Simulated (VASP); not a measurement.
# SnH8N2F6 (P-3m1) in VASP: a series of runs, part 2 of 2

VASP 6.6.1. Earlier steps stand in the parts before.

### Step 3. Electric field gradients, r2SCAN

The input, INCAR:

```
  PREC = Accurate
  ENCUT = 520
  EDIFF = 1E-8
  ISMEAR = -1
  SIGMA = 0.02
  LREAL = F
  LASPH = T
  NELM = 60
  ALGO = Normal
  ISIF = 2
  LWAVE = F
  LCHARG = F
  METAGGA = R2SCAN
  LMIXTAU = T
  LEFG = T
  NBANDS = 51
```

The input, KPOINTS:

```
regular mesh
0
Gamma
  4 4 4
```

The input, POSCAR:

```
SnH8N2F6
1.0
    6.2864366276      0.0000000000      0.0000000000
   -3.1432183138      5.4442138188      0.0000000000
    0.0000000000      0.0000000000      4.8406940000
Sn H N F
1 8 2 6
Direct
    0.0000000000      0.0000000000      0.0000000000
    0.3333333333      0.6666666667      0.8669763493
    0.6666666667      0.3333333333      0.1330236507
    0.5110005906      0.7555002953      0.5788594423
    0.2444997047      0.7555002953      0.5788594423
    0.2444997047      0.4889994094      0.5788594423
    0.7555002953      0.2444997047      0.4211405577
    0.4889994094      0.2444997047      0.4211405577
    0.7555002953      0.5110005906      0.4211405577
    0.3333333333      0.6666666667      0.6546704552
    0.6666666667      0.3333333333      0.3453295448
    0.3050032138      0.1525016069      0.7683704903
    0.8474983931      0.1525016069      0.7683704903
    0.8474983931      0.6949967862      0.7683704903
    0.1525016069      0.8474983931      0.2316295097
    0.6949967862      0.8474983931      0.2316295097
    0.1525016069      0.3050032138      0.2316295097
```

Potentials or basis: VASP PAW PBE potentials, release 64 (Sn_d, H, N, F).

The run is started by

```sh
> cat potpaw_PBE.64/Sn_d/POTCAR potpaw_PBE.64/H/POTCAR potpaw_PBE.64/N/POTCAR potpaw_PBE.64/F/POTCAR > POTCAR
> mpirun -np 1 vasp_std > vasp.out
```

OUTCAR:

```text
PREC = Accurate
   ENCUT = 520
   EDIFF = 1E-8
   ISMEAR = -1
   LREAL = F
   LASPH = T
   NELM = 60
   ISIF = 2
   METAGGA = R2SCAN

 ion  position               nearest neighbor table
   1  0.000  0.000  0.000-  12 2.00  16 2.00  15 2.00  13 2.00  14 2.00  17 2.00
   2  0.333  0.667  0.867-  10 1.03
   3  0.667  0.333  0.133-  11 1.03
   4  0.511  0.756  0.579-  10 1.03
   5  0.244  0.756  0.579-  10 1.03
   6  0.244  0.489  0.579-  10 1.03
   7  0.756  0.244  0.421-  11 1.03
   8  0.489  0.244  0.421-  11 1.03
   9  0.756  0.511  0.421-  11 1.03
  10  0.333  0.667  0.655-   2 1.03   5 1.03   4 1.03   6 1.03
  11  0.667  0.333  0.345-   3 1.03   7 1.03   8 1.03   9 1.03
  12  0.305  0.153  0.768-   1 2.00
  13  0.847  0.153  0.768-   1 2.00
  14  0.847  0.695  0.768-   1 2.00
  15  0.153  0.847  0.232-   1 2.00
  16  0.695  0.847  0.232-   1 2.00
  17  0.153  0.305  0.232-   1 2.00

  LATTYP: Found a hexagonal cell.
 ALAT       =     6.2864366276
 C/A-ratio  =     0.7700219197

  Lattice vectors:

 A1 = (   6.2864366276,   0.0000000000,   0.0000000000)
 A2 = (  -3.1432183138,   5.4442138188,   0.0000000000)
 A3 = (   0.0000000000,   0.0000000000,   4.8406940000)

Analysis of symmetry for initial positions (statically):
=====================================================================
 Subroutine PRICEL returns:
 Original cell was already a primitive cell.

 Routine SETGRP: Setting up the symmetry group for a
 hexagonal supercell.

 Subroutine GETGRP returns: Found 12 space group operations
 (whereof 12 operations were pure point group operations)
 out of a pool of 24 trial point group operations.
[... 877 lines left out ...]
 -----------------------------------------------------------------------------
  energy-cutoff  :      520.00
  volume of cell :      165.67
      direct lattice vectors                 reciprocal lattice vectors
     6.286436628  0.000000000  0.000000000     0.159072629  0.091840625  0.000000000
    -3.143218314  5.444213819  0.000000000     0.000000000  0.183681250  0.000000000
     0.000000000  0.000000000  4.840694000     0.000000000  0.000000000  0.206581949

 POSITION                                       TOTAL-FORCE (eV/Angst)
 -----------------------------------------------------------------------------------
      0.00000      0.00000      0.00000        -0.000000     -0.000000     -0.000000
     -0.00000      3.62948      4.19677        -0.000000     -0.000000     -0.227631
      3.14322      1.81474      0.64393        -0.000000     -0.000000      0.227631
      0.83767      4.11311      2.80208        -0.204573     -0.118110      0.083969
     -0.83767      4.11311      2.80208         0.204573     -0.118110      0.083969
     -0.00000      2.66222      2.80208        -0.000000      0.236220      0.083969
[... 9 lines left out ...]
      1.70518      4.61396      1.12125         0.220410      0.127254     -0.129492
      0.00000      1.66050      1.12125        -0.000000     -0.254507     -0.129492
 -----------------------------------------------------------------------------------
    total drift:                                0.000000      0.000000      0.000000

  FREE ENERGIE OF THE ION-ELECTRON SYSTEM (eV)
  ---------------------------------------------------
  free  energy   TOTEN  =      -114.6780546301 eV

  energy  without entropy=     -114.6780546300  energy(sigma->0) =     -114.67805463

 Electric field gradients (V/A^2)
---------------------------------------------------------------------
 ion       V_xx      V_yy      V_zz      V_xy      V_xz      V_yz
---------------------------------------------------------------------
   1      -8.041    -8.045    16.087    -0.003     0.000    -0.000
   2     -15.727   -15.727    31.455     0.000     0.000    -0.000
   3     -15.727   -15.727    31.455     0.000     0.000    -0.000
   4      14.359    -4.629    -9.729    16.446   -11.810    -6.819
   5      14.359    -4.630    -9.729   -16.445    11.810    -6.819
   6     -14.125    23.854    -9.729     0.001    -0.000    13.638
[... 9 lines left out ...]
  16      31.024   -27.724    -3.300    50.869   -71.950   -41.540
  17     -57.090    60.391    -3.300    -0.004    -0.000    83.081
---------------------------------------------------------------------

 Electric field gradients after diagonalization (V/A^2)
 (convention: |V_zz| > |V_xx| > |V_yy|)
----------------------------------------------------------------------
 ion       V_xx      V_yy      V_zz     asymmetry (V_yy - V_xx)/ V_zz
----------------------------------------------------------------------
   1      -8.047    -8.039    16.087       0.000
   2     -15.728   -15.727    31.455       0.000
   3     -15.728   -15.727    31.455       0.000
   4     -14.570   -14.125    28.695       0.016
   5     -14.569   -14.125    28.694       0.015
   6     -14.570   -14.125    28.695       0.016
[... 9 lines left out ...]
  16     -60.430   -57.090   117.520       0.028
  17     -60.430   -57.090   117.520       0.028
----------------------------------------------------------------------

           NMR quadrupolar parameters

 Cq : quadrupolar parameter    Cq=e*Q*V_zz/h
 eta: asymmetry parameters     (V_yy - V_xx)/ V_zz
 Q  : nuclear electric quadrupole moment in mb (millibarn)
----------------------------------------------------------------------
 ion       Cq(MHz)       eta       Q (mb)
----------------------------------------------------------------------
   1       0.039       0.000       1.000
   2       0.076       0.000       1.000
   3       0.076       0.000       1.000
   4       0.069       0.016       1.000
   5       0.069       0.015       1.000
   6       0.069       0.016       1.000
[... 9 lines left out ...]
  16       0.284       0.028       1.000
  17       0.284       0.028       1.000
----------------------------------------------------------------------
```

stdout:

```text
POSCAR found type information on POSCAR SnH N F
 POSCAR found :  4 types and      17 ions
 scaLAPACK will be used
 -----------------------------------------------------------------------------
|                                                                             |
|                                                                             |
|     You have a (more or less) 'large supercell' and for larger cells it     |
|     might be more efficient to use real-space projection operators.         |
[... 20 lines left out ...]
 entering main loop
ion   1

ion   2

ion   3
[... 94 lines left out ...]
     0.0000310   -45.0642141    36.7053097     2.6768206    63.5754614   -26.0178362
     0.0000427   -45.0642026    36.7053003     2.6768200    63.5754450   -26.0178295
     0.0000588   -45.0641829    36.7052843     2.6768188    63.5754173   -26.0178181
     0.0000810   -45.0641500    36.7052574     2.6768169    63.5753708   -26.0177992

ion  17
```

It took 13 min on 1 thread of Intel Xeon Platinum 8259CL at 2.50GHz (Skylake/Cascade Lake), shared host; peak memory 0.37 GiB.

What came out:

* Free energy: -114.6781 eV
* Pressure: -4.1 GPa
* Largest force: 0.286 eV/Å
* Band gap on the k mesh: 5.89 eV, direct

Forces in eV/Å, atoms in the order of the input:
```
Sn   0.000  0.000  0.000
H    0.000  0.000 -0.228
H    0.000  0.000  0.228
H   -0.205 -0.118  0.084
H    0.205 -0.118  0.084
H    0.000  0.236  0.084
H   -0.205  0.118 -0.084
H    0.205  0.118 -0.084
H    0.000 -0.236 -0.084
N    0.000  0.000 -0.034
N    0.000  0.000  0.034
F   -0.220 -0.127  0.129
F    0.220 -0.127  0.129
F    0.000  0.255  0.129
F   -0.220  0.127 -0.129
F    0.220  0.127 -0.129
F    0.000 -0.255 -0.129
```

Stress tensor (GPa, compression positive):
```
-4.10  0.00  0.00
 0.00 -4.10  0.00
 0.00  0.00 -3.98
```

Levels at points of the mesh, in eV from the valence-band top:
```tsv
k point	band 34	band 35	band 36	band 37	band 38	band 39	band 40	band 41
(0.00, 0.00, 0.00)	-0.22	-0.05	-0.05	0.00	5.89	9.91	10.48	10.98
(0.50, 0.00, 0.00)	-0.24	-0.18	-0.12	-0.05	6.87	8.85	10.29	11.37
(0.00, 0.00, 0.50)	-0.28	-0.17	-0.04	-0.04	7.05	9.22	10.45	11.35
(0.50, 0.00, 0.50)	-0.29	-0.22	-0.15	-0.04	7.25	10.28	10.59	10.62
```

Electric field gradients, principal values (V/Å²):
| atom | Vxx | Vyy | Vzz |
| --- | --- | --- | --- |
| 1 Sn | -8.039 | -8.047 | 16.087 |
| 2 H | -15.727 | -15.728 | 31.455 |
| 3 H | -15.727 | -15.728 | 31.455 |
| 4 H | -14.125 | -14.570 | 28.695 |
| 5 H | -14.125 | -14.569 | 28.694 |
| 6 H | -14.125 | -14.570 | 28.695 |
| 7 H | -14.125 | -14.569 | 28.694 |
| 8 H | -14.125 | -14.570 | 28.695 |
| 9 H | -14.125 | -14.570 | 28.695 |
| 10 N | -2.899 | -2.901 | 5.800 |
| 11 N | -2.899 | -2.901 | 5.800 |
| 12 F | -57.090 | -60.430 | 117.520 |
| 13 F | -57.097 | -60.428 | 117.525 |
| 14 F | -57.090 | -60.430 | 117.520 |
| 15 F | -57.097 | -60.428 | 117.525 |
| 16 F | -57.090 | -60.430 | 117.520 |
| 17 F | -57.090 | -60.430 | 117.520 |

Caveat: the PAW data sets were made with another functional, which shifts forces and pressure a little; spin-orbit coupling is left out, which moves the levels of the heavy elements. A k mesh can miss the band edges.
